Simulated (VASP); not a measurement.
# BaSn5 (P6/mmm) in VASP: a series of runs

The runs below take BaSn5 through single point, relaxation of shape and atoms at fixed volume, with PBEsol.

Program: VASP 6.6.1. These are calculated values, not measurements. Logs are shortened: lines on timing, memory, paths and dates and some standing lists are left out, and cuts for length are marked.

## (1) The cell of the first run

The structure is hexagonal, space group P6/mmm (No. 191). The conventional cell has a = 5.411 Å, b = 5.411 Å, c = 7.271 Å, α = 90.00°, β = 90.00°, γ = 120.00°. Ba (site symmetry 6/mmm) has 14 Sn at 3.64 to 3.79 Å within 4.8 Å. Sn (site symmetry 3m) has 7 Sn at 2.99 to 3.46 Å and 3 Ba at 3.79 Å within 3.9 Å. Sn (site symmetry 6/mmm) has 12 Sn at 3.46 Å and 2 Ba at 3.64 Å within 4.6 Å.

## (2) Single point, PBEsol (30.72 Å³/atom)

File INCAR:

```
PREC = Accurate ; ENCUT = 520
EDIFF = 1E-7 ; ISMEAR = 0
SIGMA = 0.1 ; LREAL = F
LASPH = T ; NELM = 60
ALGO = Fast ; ISIF = 2
LWAVE = F ; LCHARG = F
GGA = PS ; NBANDS = 49
```

File KPOINTS:

```
Automatic mesh
0
Gamma
  12 12 6
```

File POSCAR:

```
BaSn5
1.0
    5.4106040326      0.0000000000      0.0000000000
   -2.7053020163      4.6857205421      0.0000000000
    0.0000000000      0.0000000000      7.2709492318
Ba Sn
1 5
Direct
    0.0000000000      0.0000000000      0.5000000000
    0.6666666667      0.3333333333      0.7946651762
    0.0000000000      0.0000000000      0.0000000000
    0.6666666667      0.3333333333      0.2053348238
    0.3333333333      0.6666666667      0.2053348238
    0.3333333333      0.6666666667      0.7946651762
```

Potentials or basis: VASP PAW PBE potentials, release 64 (Ba_sv, Sn_d).

The run is started by

```console
$ cat potpaw_PBE.64/Ba_sv/POTCAR potpaw_PBE.64/Sn_d/POTCAR > POTCAR
$ mpirun -np 1 vasp_std > vasp.out
```

OUTCAR:

```text
PREC = Accurate
   ENCUT = 520
   EDIFF = 1E-7
   ISMEAR = 0
   LREAL = F
   LASPH = T
   NELM = 60
   ISIF = 2
   GGA = PS

 ion  position               nearest neighbor table
   1  0.000  0.000  0.500-   3 3.64   3 3.64   4 3.79   5 3.79   6 3.79   2 3.79   2 3.79   4 3.79
                             5 3.79   6 3.79   2 3.79   4 3.79   5 3.79   6 3.79
   2  0.667  0.333  0.795-   4 2.99   6 3.12   6 3.12   6 3.12   3 3.46   3 3.46   3 3.46   1 3.79
                             1 3.79   1 3.79
   3  0.000  0.000  0.000-   2 3.46   4 3.46   5 3.46   6 3.46   2 3.46   4 3.46   5 3.46   6 3.46
                             2 3.46   4 3.46   5 3.46   6 3.46   1 3.64   1 3.64
   4  0.667  0.333  0.205-   2 2.99   5 3.12   5 3.12   5 3.12   3 3.46   3 3.46   3 3.46   1 3.79
                             1 3.79   1 3.79
   5  0.333  0.667  0.205-   6 2.99   4 3.12   4 3.12   4 3.12   3 3.46   3 3.46   3 3.46   1 3.79
                             1 3.79   1 3.79
   6  0.333  0.667  0.795-   5 2.99   2 3.12   2 3.12   2 3.12   3 3.46   3 3.46   3 3.46   1 3.79
                             1 3.79   1 3.79

  LATTYP: Found a hexagonal cell.
 ALAT       =     5.4106040326
 C/A-ratio  =     1.3438331817

  Lattice vectors:

 A1 = (   5.4106040326,   0.0000000000,   0.0000000000)
 A2 = (  -2.7053020163,   4.6857205421,   0.0000000000)
 A3 = (   0.0000000000,   0.0000000000,   7.2709492318)

Analysis of symmetry for initial positions (statically):
=====================================================================
 Subroutine PRICEL returns:
 Original cell was already a primitive cell.

 Routine SETGRP: Setting up the symmetry group for a
 hexagonal supercell.

 Subroutine GETGRP returns: Found 24 space group operations
 (whereof 24 operations were pure point group operations)
 out of a pool of 24 trial point group operations.

The static configuration has the point symmetry D_6h.

Analysis of symmetry for dynamics (positions and initial velocities):
=====================================================================
 Subroutine PRICEL returns:
 Original cell was already a primitive cell.

 Routine SETGRP: Setting up the symmetry group for a
 hexagonal supercell.

 Subroutine GETGRP returns: Found 24 space group operations
 (whereof 24 operations were pure point group operations)
 out of a pool of 24 trial point group operations.

The dynamic configuration has the point symmetry D_6h.

 Subroutine INISYM returns: Found 24 space group operations
 (whereof 24 operations are pure point group operations),
 and found     1 'primitive' translations

[... 101 lines left out ...]
   NELM   =     60;   NELMIN=  2; NELMDL= -5     # of ELM steps
   EDIFF  = 0.1E-06   stopping-criterion for ELM
   LREAL  =      F    real-space projection
   EDIFFG = 0.1E-05   stopping-criterion for IOM
   NSW    =      0    number of steps for IOM
   IBRION =     -1    ionic relax: 0-MD 1-quasi-New 2-CG
   NFREE  =      0    steps in history (QN), initial steepest desc. (CG)
   ISIF   =      2    stress and relaxation
   ISYM   =      2    0-nonsym 1-usesym 2-fastsym
   POTIM  = 0.5000    time-step for ionic-motion
   TEBEG  =    0.0;   TEEND  =   0.0 temperature during run
   PSTRESS=    0.0 pullay stress
   NELECT =      80.0000    total number of electrons
   NUPDOWN=      -1.0000    fix difference up-down
   EMIN   =  10.00;   EMAX   =-10.00  energy-range for DOS
   EFERMI =   0.00;   METHOD = LEGACY
   ISMEAR =     0;   SIGMA  =   0.10  broadening in eV -4-tet -1-fermi 0-gaus
   EFERMI_NEDOS =   21; number of points for ismear=-14 and -15
   IALGO  =     68    algorithm
   IMIX   =      4    mixing-type and parameters
     AMIX     =   0.40;   BMIX     =  1.00
     AMIX_MAG =   1.60;   BMIX_MAG =  1.00
  volume/ion in A,a.u.               =      30.72       207.33
  Fermi-wavevector in a.u.,A,eV,Ry     =   1.239464  2.342246 20.902219  1.536270
  Thomas-Fermi vector in A             =   2.373946
   LORBIT       =      0    0 simple, 1 ext, 2 COOP (PROOUT), +10 PAW based schemes
   GGA     = PS    functional components
   LHFCALC =     F    Hartree Fock is set to
   AEXX    =    0.0000 exact exchange contribution
   IVDW    =     0    specifies the selected vdW correction
   LEPSILON=     F    determine dielectric tensor
   LRPA    =     F    only Hartree local field effects (RPA)
 non-spin polarized calculation
 RMM-DIIS sequential band-by-band and
 Gauss-broadening in eV      SIGMA  =   0.10
  energy-cutoff  :      520.00
  volume of cell :      184.34
 maximum number of plane-waves:      4996
   NGX = 21   NGY = 21   NGZ = 27

 number of electron      80.0000024 magnetization

 Free energy of the ion-electron system (eV)
  ---------------------------------------------------
  ext. energy  EPLUGINS =         0.00000000
  ---------------------------------------------------
  free energy    TOTEN  =       -25.46005166 eV

  energy without entropy =      -25.44470338  energy(sigma->0) =      -25.45237752

 E-fermi :   6.3980     XC(G=0):  -9.9127

 val. band max:        6.3953838032   @ k =   0.3333   0.2500   0.5000
 cond. band min:       6.4069741314   @ k =   0.4167   0.1667   0.3333
 fundamental gap:      0.0115903283
 Fermi energy:         6.3980475320

 k-point     1 :       0.0000    0.0000    0.0000
  band No.  band energies     occupation
      1     -21.8254      2.00000
      2     -15.0414      2.00000
      3     -15.0165      2.00000
      4     -15.0165      2.00000
      5     -14.9548      2.00000
      6     -14.9548      2.00000
[... 1237 lines left out ...]
     48       9.7714      0.00000
     49      10.2391      0.00000

 [... further k-points ...]
[... 5 lines left out ...]
  --------------------------------------------------------------------------------------
  -------------------------------------------------------------------------------------
  Total       -2.2134800     -2.2134800     -2.1421456      0.0000000     -0.0000000      0.0000000
  in kB      -19.2385767    -19.2385767    -18.6185697      0.0000000     -0.0000000      0.0000000
  external PRESSURE =     -19.0319077 kB  Pullay stress =       0.0000000 kB

 VOLUME and BASIS-vectors are now :
 -----------------------------------------------------------------------------
  energy-cutoff  :      520.00
  volume of cell :      184.34
      direct lattice vectors                 reciprocal lattice vectors
     5.410604033  0.000000000  0.000000000     0.184822248  0.106707175  0.000000000
    -2.705302016  4.685720542  0.000000000     0.000000000  0.213414349  0.000000000
     0.000000000  0.000000000  7.270949232     0.000000000  0.000000000  0.137533624

 POSITION                                       TOTAL-FORCE (eV/Angst)
 -----------------------------------------------------------------------------------
      0.00000      0.00000      3.63547         0.000000      0.000000      0.000000
      2.70530      1.56191      5.77797        -0.000000      0.000000      0.011269
      0.00000      0.00000      0.00000         0.000000      0.000000      0.000000
      2.70530      1.56191      1.49298         0.000000      0.000000     -0.011269
     -0.00000      3.12381      1.49298         0.000000      0.000000     -0.011269
     -0.00000      3.12381      5.77797         0.000000      0.000000      0.011269
 -----------------------------------------------------------------------------------
    total drift:                                0.000000     -0.000000      0.000000

  FREE ENERGIE OF THE ION-ELECTRON SYSTEM (eV)
  ---------------------------------------------------
  free  energy   TOTEN  =       -25.4600516563 eV

  energy  without entropy=      -25.4447033849  energy(sigma->0) =      -25.45237752
```

stdout:

```text
POSCAR found type information on POSCAR BaSn
 POSCAR found :  2 types and       6 ions
[... 44 lines left out ...]
 num prob  num prob  num prob  num prob  num prob  num prob  num prob  num prob  num prob  num prob WARNING in EDDRMM: call to ZHEGV failed, returncode =   6  3     30
 num prob  num prob  num prob  num prob  num prob  num prob  num prob  num prob  num prob  num prob  num prob  num prob  num prob  num prob RMM:  20    -0.254600489588E+02   -0.13975E-05   -0.14552E-05  6510   0.282E-03    0.134E-04
 num prob  num prob  num prob  num prob  num prob  num prob  num prob  num prob  num prob  num prob  num prob WARNING in EDDRMM: call to ZHEGV failed, returncode =   8  4     30
 num prob  num prob  num prob  num prob  num prob  num prob  num prob  num prob  num prob  num prob  num prob  num prob  num prob  num prob  num prob  num prob  num prob  num prob  num prob  num prob  num prob  num prob  num prob  num prob  num prob  num prob  num prob  num prob  num p
```

Run time: 15 min. Hardware: 1 thread of Intel Xeon Platinum 8559C (Emerald Rapids), shared host; peak memory 0.65 GiB.

What came out:

| Quantity | Value |
| --- | --- |
| Free energy | -25.4601 eV |
| Pressure | -1.9 GPa |
| Largest force | 0.011 eV/Å |
| Band gap on the k mesh | zero (bands 40 and 41 overlap by 2.51 eV) |

Forces on the atoms (eV/Å):
```
Ba   0.000  0.000  0.000
Sn   0.000  0.000  0.011
Sn   0.000  0.000  0.000
Sn   0.000  0.000 -0.011
Sn   0.000  0.000 -0.011
Sn   0.000  0.000  0.011
```

Caveat: the PAW data sets were made with another functional, which shifts forces and pressure a little; spin-orbit coupling is left out, which moves the levels of the heavy elements.

## (3) Relaxation of shape and atoms at fixed volume, PBEsol (31.88 Å³/atom)

This run uses another cell than the first one, of 31.88 Å³/atom.

File INCAR:

```
  ALGO = Fast
  EDIFF = 1E-6
  EDIFFG = -0.01
  ENCUT = 600
  GGA = PS
  IBRION = 2
  ISIF = 4
  ISMEAR = 0
  KPAR = 4
  LASPH = T
  LCHARG = F
  LREAL = F
  LWAVE = F
  NELM = 100
  NSW = 50
  PREC = Accurate
  SIGMA = 0.1
```

File KPOINTS:

```
k-points
0
Gamma
  12 12 6
```

File POSCAR:

```
BaSn5
1.0
    5.4778233687      0.0000000000      0.0000000000
   -2.7389116844      4.7439341947      0.0000000000
    0.0000000000      0.0000000000      7.3612808463
Ba Sn
1 5
Direct
    0.0000000000      0.0000000000      0.5000000000
    0.6666666667      0.3333333333      0.7946651775
    0.0000000000      0.0000000000      0.0000000000
    0.6666666667      0.3333333333      0.2053348225
    0.3333333333      0.6666666667      0.2053348225
    0.3333333333      0.6666666667      0.7946651775
```

Potentials or basis: VASP PAW PBE potentials, release 64 (Ba_sv, Sn_d).

The run is started by

```console
$ cat potpaw_PBE.64/Ba_sv/POTCAR potpaw_PBE.64/Sn_d/POTCAR > POTCAR
$ mpirun -np 4 vasp_std > vasp.out
```

Wall time 9.6 min (4 MPI ranks of Intel Xeon 6975P-C (Granite Rapids), shared host); peak memory 0.86 GiB.

Results (log left out):

```
Free energy               : -25.3592 eV
Energy gained by relaxing : 1.3 meV/atom
Ionic steps               : 6
Pressure after relaxing   : -2.9 GPa
Band gap on the k mesh    : zero (bands 40 and 41 overlap by 2.33 eV)
```

The path:
| step | energy change (eV) | largest force (eV/Å) | pressure (GPa) | volume (Å³) |
| --- | --- | --- | --- | --- |
| 1 | 0.0000 | 0.1100 | -3.17 | 191.29 |
| 2 | -0.0024 | 0.0866 | -3.12 | 191.29 |
| 3 | -0.0068 | 0.0167 | -2.97 | 191.29 |
| 4 | -0.0073 | 0.0156 | -2.90 | 191.29 |
| 5 | -0.0075 | 0.0084 | -2.88 | 191.29 |
| 6 | -0.0075 | 0.0017 | -2.89 | 191.29 |

Final structure:
```
Ba Sn
1.0
     5.45380    0.00000    0.00000
    -2.72690    4.72313    0.00000
     0.00000    0.00000    7.42626
Ba Sn
1 5
Cartesian
  -2.7269 4.7231 3.7131
  2.7269 1.5744 5.9298
  -2.7269 4.7231 0.0000
  2.7269 1.5744 1.4964
  0.0000 3.1488 1.4964
  0.0000 3.1488 5.9298
```

Levels at points of the mesh, in eV from the Fermi level:
| k point | band 36 | band 37 | band 38 | band 39 | band 40 | band 41 | band 42 | band 43 | band 44 | band 45 |
| --- | --- | --- | --- | --- | --- | --- | --- | --- | --- | --- |
| (0.00, 0.00, 0.00) | -2.54 | -2.54 | -1.68 | -1.68 | -0.79 | -0.79 | 0.21 | 0.46 | 0.52 | 0.52 |
| (0.50, 0.00, 0.00) | -2.65 | -2.07 | -1.99 | -1.26 | 0.38 | 1.69 | 1.89 | 2.15 | 2.36 | 2.80 |
| (0.00, 0.00, 0.50) | -2.26 | -1.89 | -1.89 | -1.73 | -1.49 | -1.44 | -1.44 | 0.67 | 1.50 | 1.74 |
| (0.50, 0.00, 0.50) | -2.14 | -1.92 | -1.76 | -0.52 | 0.81 | 0.87 | 1.16 | 1.51 | 1.96 | 2.13 |

Caveat: the PAW data sets were made with another functional, which shifts forces and pressure a little; spin-orbit coupling is left out, which moves the levels of the heavy elements.

The gap in the log of VASP goes by the Fermi energy; the results here count the filled bands.